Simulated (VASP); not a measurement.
# SnSeS: equation of state with PBE

Crystal: SnSeS.

```
CELL_PARAMETERS angstrom
3.76020 0.00000 0.00000
-1.88010 3.25643 0.00000
0.00000 0.00000 6.36403
ATOMIC_POSITIONS crystal
Sn 0.33333 0.66667 0.00765
Se 0.00000 0.00000 0.75771
S 0.66667 0.33333 0.23464
```

The cell comes from a database or a generator and needn't be the stable form of this composition.

| Property | Result |
| --- | --- |
| Program | VASP 6.6.1 |
| Task | equation of state |
| Functional | PBE |
| Potentials or basis | VASP PAW PBE potentials, release 64 (Sn_d, Se, S) |
| Cutoff | 520 eV |
| k mesh | 8 × 8 × 4 |
| Occupations | fermi-dirac, width 0.05 eV |
| Spin | no spin polarisation |

```yaml
Equilibrium_volume: 26.78 Å³/atom
Bulk_modulus_at_fixed_shape_and_positions: 61 GPa
Pressure_derivative_of_the_bulk_modulus: 4.8
```

Energy against volume, from the lowest point:
```
volume (Å³/atom)  energy (meV/atom)
          24.417              46.91
          24.936              27.25
          25.456              13.31
          25.975               4.47
          26.495               0.20
          27.015               0.00
          27.534               3.44
```

All runs of the series together: 5.1 min on 1 thread of Intel(R) Xeon(R) Platinum 8559C (Emerald Rapids), on a shared host.

Caveat: the cell was scaled at fixed shape and fractional positions, which overstates the stiffness of a crystal with free parameters, most of all of layers and chains; this functional lacks dispersion, which binds the layers, so the pressure and a relaxed spacing across them are unreliable.
